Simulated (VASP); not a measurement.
# ScCu3 (Fm-3m) in VASP: settings compared

The runs below take ScCu3 through relaxation of cell and atoms, with PBEsol+D3(BJ), LDA.

Program: VASP 6.6.1. These are calculated values, not measurements. Logs are shortened: lines on timing, memory, paths and dates and some standing lists are left out, and cuts for length are marked.

**1. The cell of the first run**

It takes space group Fm-3m (No. 225, cubic). The conventional cell has a = 6.067 Å, b = 6.067 Å, c = 6.067 Å, α = 90.00°, β = 90.00°, γ = 90.00°. Within 3.5 Å of Sc (site symmetry m-3m) lie 14 Cu at 2.63 to 3.03 Å. Cu (site symmetry m-3m) has 8 Cu at 2.63 Å and 6 Sc at 3.03 Å within 3.5 Å. Within 3.5 Å of Cu (site symmetry -43m) lie 4 Sc at 2.63 Å and 10 Cu at 2.63 to 3.03 Å.

**2. Relaxation of cell and atoms, PBEsol+D3(BJ)**

Input file INCAR:

```
SYSTEM = ScCu3
PREC = Accurate
ENCUT = 820
EDIFF = 1E-7
ISMEAR = -1
SIGMA = 0.1
LREAL = .False.
LASPH = .True.
NELM = 120
ALGO = Normal
ISIF = 3
LWAVE = .False.
LCHARG = .False.
GGA = PS
IVDW = 12
IBRION = 2
NSW = 80
EDIFFG = -0.005
GGA_COMPAT = .False.
NELMIN = 4
```

Input file KPOINTS:

```
regular mesh
0
Gamma
  6 6 6
  0 0 0
```

Input file POSCAR:

```
ScCu3
1.0
    0.0000000000      3.0334725000      3.0334725000
    3.0334725000      0.0000000000      3.0334725000
    3.0334725000      3.0334725000      0.0000000000
Sc Cu
1 3
Direct
    0.0000000000      0.0000000000      0.0000000000
    0.5000000000      0.5000000000      0.5000000000
    0.2500000000      0.2500000000      0.2500000000
    0.7500000000      0.7500000000      0.7500000000
```

Potentials or basis: VASP PAW PBE potentials, release 64 (Sc_sv, Cu_sv_GW).

The run is started by

```console
$ cat potpaw_PBE.64/Sc_sv/POTCAR potpaw_PBE.64/Cu_sv_GW/POTCAR > POTCAR
$ mpirun -np 1 vasp_std > vasp.out
```

OUTCAR:

```text
SYSTEM = ScCu3
   PREC = Accurate
   ENCUT = 820
   EDIFF = 1E-7
   ISMEAR = -1
   LREAL = .False.
   LASPH = .True.
   NELM = 120
   ISIF = 3
   GGA = PS
   IVDW = 12
   IBRION = 2
   NSW = 80
   EDIFFG = -0.005
   NELMIN = 4
 IVDW          = 12

 ion  position               nearest neighbor table
   1  0.000  0.000  0.000-   4 2.63   4 2.63   4 2.63   3 2.63   4 2.63   3 2.63   3 2.63   3 2.63
                             2 3.03   2 3.03   2 3.03   2 3.03   2 3.03   2 3.03
   2  0.500  0.500  0.500-   3 2.63   3 2.63   3 2.63   3 2.63   4 2.63   4 2.63   4 2.63   4 2.63
                             1 3.03   1 3.03   1 3.03   1 3.03   1 3.03   1 3.03
   3  0.250  0.250  0.250-   1 2.63   1 2.63   1 2.63   1 2.63   2 2.63   2 2.63   2 2.63   2 2.63

   4  0.750  0.750  0.750-   2 2.63   2 2.63   2 2.63   1 2.63   2 2.63   1 2.63   1 2.63   1 2.63

  LATTYP: Found a face centered cubic cell.
 ALAT       =     6.0669450000

  Lattice vectors:

 A1 = (   0.0000000000,   3.0334725000,   3.0334725000)
 A2 = (   3.0334725000,   0.0000000000,   3.0334725000)
 A3 = (   3.0334725000,   3.0334725000,   0.0000000000)

Analysis of symmetry for initial positions (statically):
=====================================================================
 Subroutine PRICEL returns:
 Original cell was already a primitive cell.

 Routine SETGRP: Setting up the symmetry group for a
 face centered cubic supercell.

 Subroutine GETGRP returns: Found 48 space group operations
 (whereof 48 operations were pure point group operations)
 out of a pool of 48 trial point group operations.

The static configuration has the point symmetry O_h .

Analysis of symmetry for dynamics (positions and initial velocities):
=====================================================================
 Subroutine PRICEL returns:
 Original cell was already a primitive cell.

 Routine SETGRP: Setting up the symmetry group for a
 face centered cubic supercell.

 Subroutine GETGRP returns: Found 48 space group operations
 (whereof 48 operations were pure point group operations)
 out of a pool of 48 trial point group operations.

The dynamic configuration has the point symmetry O_h .

 Subroutine INISYM returns: Found 48 space group operations
 (whereof 48 operations are pure point group operations),
 and found     1 'primitive' translations

----------------------------------------------------------------------------------------

                                     Primitive cell

  volume of cell :      55.8278

  direct lattice vectors                    reciprocal lattice vectors
     0.000000000  3.033472500  3.033472500    -0.164827603  0.164827603  0.164827603
     3.033472500  0.000000000  3.033472500     0.164827603 -0.164827603  0.164827603
     3.033472500  3.033472500  0.000000000     0.164827603  0.164827603 -0.164827603

  length of vectors
     4.289977951  4.289977951  4.289977951     0.285489782  0.285489782  0.285489782

  position of ions in fractional coordinates (direct lattice)
     0.000000000  0.000000000  0.000000000
     0.500000000  0.500000000  0.500000000
     0.250000000  0.250000000  0.250000000
     0.750000000  0.750000000  0.750000000

  ion indices of the primitive-cell ions
   primitive index   ion index
                 1           1
                 2           2
                 3           3
                 4           4

----------------------------------------------------------------------------------------

 KPOINTS: regular mesh

Automatic generation of k-mesh.
 Grid dimensions read from file:
 generate k-points for:    6    6    6

 Generating k-lattice:

  Cartesian coordinates                     Fractional coordinates (reciprocal lattice)
    -0.027471267  0.027471267  0.027471267     0.166666667  0.000000000  0.000000000
     0.027471267 -0.027471267  0.027471267     0.000000000  0.166666667  0.000000000
     0.027471267  0.027471267 -0.027471267     0.000000000  0.000000000  0.166666667

  Length of vectors
     0.047581630  0.047581630  0.047581630

  Shift w.r.t. Gamma in fractional coordinates (k-lattice)
     0.000000000  0.000000000  0.000000000

 Subroutine IBZKPT returns following result:
 ===========================================

 Found     16 irreducible k-points:

 Following reciprocal coordinates:
            Coordinates               Weight
  0.000000  0.000000  0.000000      1.000000
  0.166667  0.000000  0.000000      8.000000
  0.333333  0.000000  0.000000      8.000000
  0.500000  0.000000  0.000000      4.000000
  0.166667  0.166667  0.000000      6.000000
  0.333333  0.166667  0.000000     24.000000
[... 8 lines left out ...]
 -0.333333  0.333333  0.166667     24.000000
 -0.333333  0.500000  0.166667     12.000000
   k-points           NKPTS =     16   k-points in BZ     NKDIM =     16   number of bands    NBANDS=     40
   number of dos      NEDOS =    301   number of ions     NIONS =      4
   total plane-waves  NPLWV =  64000
   dimension x,y,z NGX =    40 NGY =   40 NGZ =   40
   dimension x,y,z NGXF=    80 NGYF=   80 NGZF=   80
   ions per type =               1   3
   NGX,Y,Z   is equivalent  to a cutoff of  15.50, 15.50, 15.50 a.u.
   NGXF,Y,Z  is equivalent  to a cutoff of  31.00, 31.00, 31.00 a.u.
 SYSTEM =  ScCu3
   PREC   = accura    normal or accurate (medium, high low for compatibility)
   ISTART =      0    job   : 0-new  1-cont  2-samecut
   ICHARG =      2    charge: 1-file 2-atom 10-const
   ISPIN  =      1    spin polarized calculation?
   LNONCOLLINEAR =      F non collinear calculations
   LSORBIT =      F    spin-orbit coupling
   LASPH  =      T    aspherical Exc in radial PAW
   ENCUT  =  820.0 eV  60.27 Ry    7.76 a.u.  10.02 10.02 10.02*2*pi/ulx,y,z
   NELM   =    120;   NELMIN=  4; NELMDL= -5     # of ELM steps
   EDIFF  = 0.1E-06   stopping-criterion for ELM
   LREAL  =      F    real-space projection
   EDIFFG = -.5E-02   stopping-criterion for IOM
   NSW    =     80    number of steps for IOM
   IBRION =      2    ionic relax: 0-MD 1-quasi-New 2-CG
   NFREE  =      1    steps in history (QN), initial steepest desc. (CG)
   ISIF   =      3    stress and relaxation
   ISYM   =      2    0-nonsym 1-usesym 2-fastsym
   POTIM  = 0.5000    time-step for ionic-motion
   TEBEG  =    0.0;   TEEND  =   0.0 temperature during run
   PSTRESS=    0.0 pullay stress
   NELECT =      68.0000    total number of electrons
   NUPDOWN=      -1.0000    fix difference up-down
   EMIN   =  10.00;   EMAX   =-10.00  energy-range for DOS
   EFERMI =   0.00;   METHOD = LEGACY
   ISMEAR =    -1;   SIGMA  =   0.10  broadening in eV -4-tet -1-fermi 0-gaus
   EFERMI_NEDOS =   21; number of points for ismear=-14 and -15
   IALGO  =     38    algorithm
   IMIX   =      4    mixing-type and parameters
     AMIX     =   0.40;   BMIX     =  1.00
     AMIX_MAG =   1.60;   BMIX_MAG =  1.00
  volume/ion in A,a.u.               =      13.96        94.19
  Fermi-wavevector in a.u.,A,eV,Ry     =   1.748347  3.303898 41.589184  3.056719
  Thomas-Fermi vector in A             =   2.819472
   LORBIT       =      0    0 simple, 1 ext, 2 COOP (PROOUT), +10 PAW based schemes
   GGA     = PS    functional components
   LHFCALC =     F    Hartree Fock is set to
   AEXX    =    0.0000 exact exchange contribution
   IVDW    =    12    specifies the selected vdW correction
   LEPSILON=     F    determine dielectric tensor
   LRPA    =     F    only Hartree local field effects (RPA)
 conjugate gradient relaxation of ions
 non-spin polarized calculation
  energy-cutoff  :      820.00
  volume of cell :       55.83
 maximum number of plane-waves:      2993
   NGX = 21   NGY = 21   NGZ = 21

--------------------------------------- Ionic step        1  -------------------------------------------

 number of electron      68.0000031 magnetization

 Free energy of the ion-electron system (eV)
  ---------------------------------------------------
  ext. energy  EPLUGINS =         0.00000000
  ---------------------------------------------------
  free energy    TOTEN  =       -20.38085278 eV

  energy without entropy =      -20.29756812  energy(sigma->0) =      -20.33921045

------------------------ aborting loop because EDIFF is reached ----------------------------------------

 Edisp (eV)   -2.01907

 E8    (eV) :    -1.3541

  FORCE on cell =-STRESS in cart. coord.  units (eV):
  Direction    XX          YY          ZZ          XY          YZ          ZX
  --------------------------------------------------------------------------------------
  -------------------------------------------------------------------------------------
  Total      -3.10630    -3.10630    -3.10630     0.00000     0.00000     0.00000
  in kB     -89.14652   -89.14652   -89.14652     0.00000     0.00000     0.00000
  external pressure =      -89.15 kB  Pullay stress =        0.00 kB

 VOLUME and BASIS-vectors are now :
 -----------------------------------------------------------------------------
  energy-cutoff  :      820.00
  volume of cell :       55.83
      direct lattice vectors                 reciprocal lattice vectors
     0.000000000  3.033472500  3.033472500    -0.164827603  0.164827603  0.164827603
     3.033472500  0.000000000  3.033472500     0.164827603 -0.164827603  0.164827603
     3.033472500  3.033472500  0.000000000     0.164827603  0.164827603 -0.164827603

 POSITION                                       TOTAL-FORCE (eV/Angst)
 -----------------------------------------------------------------------------------
      0.00000      0.00000      0.00000         0.000000     -0.000000     -0.000000
      3.03347      3.03347      3.03347        -0.000000     -0.000000      0.000000
      1.51674      1.51674      1.51674         0.000000      0.000000      0.000000
      4.55021      4.55021      4.55021        -0.000000     -0.000000     -0.000000
 -----------------------------------------------------------------------------------
    total drift:                               -0.000000     -0.000000      0.000000
[... 25 lines left out ...]
 VOLUME and BASIS-vectors are now :
 -----------------------------------------------------------------------------
  energy-cutoff  :      820.00
  volume of cell :       49.79
      direct lattice vectors                 reciprocal lattice vectors
     0.000000000  2.919826212  2.919826212    -0.171243068  0.171243068  0.171243068
     2.919826212  0.000000000  2.919826212     0.171243068 -0.171243068  0.171243068
     2.919826212  2.919826212  0.000000000     0.171243068  0.171243068 -0.171243068

 POSITION                                       TOTAL-FORCE (eV/Angst)
 -----------------------------------------------------------------------------------
      2.91983      5.83965      2.91983        -0.000000     -0.000000      0.000000
      2.91983      2.91983      2.91983        -0.000000     -0.000000      0.000000
      1.45991      1.45991      1.45991         0.000000      0.000000      0.000000
      4.37974      4.37974      4.37974        -0.000000     -0.000000     -0.000000
 -----------------------------------------------------------------------------------
    total drift:                               -0.000000     -0.000000      0.000000

  FREE ENERGIE OF THE ION-ELECTRON SYSTEM (eV)
  ---------------------------------------------------
  free  energy   TOTEN  =       -22.4694126375 eV

  energy  without entropy=      -22.3878710772  energy(sigma->0) =      -22.42864186

--------------------------------------- Ionic step        3  -------------------------------------------

 number of electron      67.9999972 magnetization

 Free energy of the ion-electron system (eV)
  ---------------------------------------------------
  ext. energy  EPLUGINS =         0.00000000
  ---------------------------------------------------
  free energy    TOTEN  =       -20.34455157 eV

  energy without entropy =      -20.26246427  energy(sigma->0) =      -20.30350792

 E-fermi :   7.1950     XC(G=0): -12.9982

 val. band max:        7.1852842935   @ k =   0.5000   0.3333   0.0000
 cond. band min:       7.2022558523   @ k =   0.5000   0.5000   0.0000
 fundamental gap:      0.0169715588
 Fermi energy:         7.1949514156

 k-point     1 :       0.0000    0.0000    0.0000
  band No.  band energies     occupation
      1    -105.5635      2.00000
      2    -105.5618      2.00000
      3    -105.2755      2.00000
      4     -63.0843      2.00000
      5     -63.0843      2.00000
      6     -63.0843      2.00000
[... 32 lines left out ...]
     39      13.0846      0.00000
[... 661 lines left out ...]
 VOLUME and BASIS-vectors are now :
 -----------------------------------------------------------------------------
  energy-cutoff  :      820.00
  volume of cell :       51.98
      direct lattice vectors                 reciprocal lattice vectors
     0.000000000  2.962077358  2.962077358    -0.168800453  0.168800453  0.168800453
     2.962077358  0.000000000  2.962077358     0.168800453 -0.168800453  0.168800453
     2.962077358  2.962077358  0.000000000     0.168800453  0.168800453 -0.168800453

 POSITION                                       TOTAL-FORCE (eV/Angst)
 -----------------------------------------------------------------------------------
      0.00000      0.00000      0.00000        -0.000000     -0.000000     -0.000000
      2.96208      2.96208      2.96208        -0.000000     -0.000000     -0.000000
      1.48104      1.48104      1.48104        -0.000000     -0.000000     -0.000000
      4.44312      4.44312      4.44312         0.000000      0.000000      0.000000
 -----------------------------------------------------------------------------------
    total drift:                               -0.000000     -0.000000      0.000000

  FREE ENERGIE OF THE ION-ELECTRON SYSTEM (eV)
  ---------------------------------------------------
  free  energy   TOTEN  =       -22.5146930494 eV

  energy  without entropy=      -22.4326057509  energy(sigma->0) =      -22.47364940

 reached required accuracy - stopping structural energy minimisation
```

Wall time 3 min (1 thread of Intel Xeon Platinum 8559C (Emerald Rapids), shared host); peak memory 0.3 GiB.

What came out:

```yaml
Free_energy: -22.5147 eV
Relaxed_volume: 12.99 Å³/atom
Relaxed_cell: a = 4.189 Å, b = 4.189 Å, c = 4.189 Å, α = 60.00°, β = 60.00°, γ = 60.00°
Space_group_after_relaxing_to_0.1_Å: Fm-3m (No. 225)
Energy_gained_by_relaxing: 28.7 meV/atom
Ionic_steps: 3
Pressure_after_relaxing: 0.0 GPa
Band_gap_on_the_k_mesh: zero (bands 34 and 35 overlap by 1.88 eV)
Dispersion_energy_per_atom: -0.543 eV
```

Step by step:
```tsv
step	energy change (eV)	largest force (eV/Å)	pressure (GPa)	volume (Å³)
1	0.0000	0.0000	-8.91	55.83
2	-0.0695	0.0000	6.89	49.79
3	-0.1148	0.0000	0.05	51.98
```

Final structure:
```
Sc Cu
1.0
     0.00000    2.96208    2.96208
     2.96208    0.00000    2.96208
     2.96208    2.96208    0.00000
Sc Cu
1 3
Cartesian
  0.0000 0.0000 0.0000
  2.9621 2.9621 2.9621
  1.4810 1.4810 1.4810
  4.4431 4.4431 4.4431
```

Caveat: the PAW data sets were made with another functional, which shifts forces and pressure a little.

**3. Relaxation of cell and atoms, LDA**

Changes to INCAR since step 2:

```diff
@@ -13,4 +13,3 @@
 LCHARG = .False.
-GGA = PS
-IVDW = 12
+GGA = CA
 IBRION = 2
```

KPOINTS is that of step 2.

POSCAR is that of step 2.

Potentials or basis: VASP PAW LDA potentials, release 64 (Sc_sv, Cu_sv_GW).

The run is started by

```console
$ cat potpaw_LDA.64/Sc_sv/POTCAR potpaw_LDA.64/Cu_sv_GW/POTCAR > POTCAR
$ mpirun -np 1 vasp_std > vasp.out
```

It took 3.4 min on 1 thread of AMD EPYC 9R45 (Zen 5), shared host; peak memory 0.22 GiB.

Results (log left out):

```yaml
Free_energy: -21.9628 eV
Relaxed_volume: 13.15 Å³/atom
Relaxed_cell: a = 4.205 Å, b = 4.205 Å, c = 4.205 Å, α = 60.00°, β = 60.00°, γ = 60.00°
Space_group_after_relaxing_to_0.1_Å: Fm-3m (No. 225)
Energy_gained_by_relaxing: 20.4 meV/atom
Ionic_steps: 3
Pressure_after_relaxing: 0.0 GPa
Band_gap_on_the_k_mesh: zero (bands 34 and 35 overlap by 1.81 eV)
```

Step by step:
```tsv
step	energy change (eV)	largest force (eV/Å)	pressure (GPa)	volume (Å³)
1	0.0000	0.0000	-7.63	55.83
2	-0.0472	0.0000	5.78	50.63
3	-0.0814	0.0000	-0.01	52.58
```

Final structure:
```
Sc Cu
1.0
     0.00000    2.97353    2.97353
     2.97353    0.00000    2.97353
     2.97353    2.97353    0.00000
Sc Cu
1 3
Direct
  0.00000 0.00000 0.00000
  0.50000 0.50000 0.50000
  0.25000 0.25000 0.25000
  0.75000 0.75000 0.75000
```

Levels at points of the mesh, in eV from the Fermi level:
| k point | band 30 | band 31 | band 32 | band 33 | band 34 | band 35 | band 36 | band 37 | band 38 | band 39 |
| --- | --- | --- | --- | --- | --- | --- | --- | --- | --- | --- |
| (0.00, 0.00, 0.00) | -2.56 | -2.43 | -2.43 | 0.72 | 0.72 | 0.72 | 2.77 | 2.77 | 5.42 | 5.87 |
| (0.50, 0.00, 0.00) | -2.52 | -2.33 | -2.33 | -1.91 | 0.31 | 0.31 | 2.54 | 2.56 | 2.56 | 5.07 |
| (0.50, 0.50, 0.00) | -2.42 | -2.42 | -2.02 | -1.81 | -0.05 | -0.04 | -0.04 | 2.61 | 2.61 | 2.61 |

The gap in the log of VASP goes by the Fermi energy; the results here count the filled bands.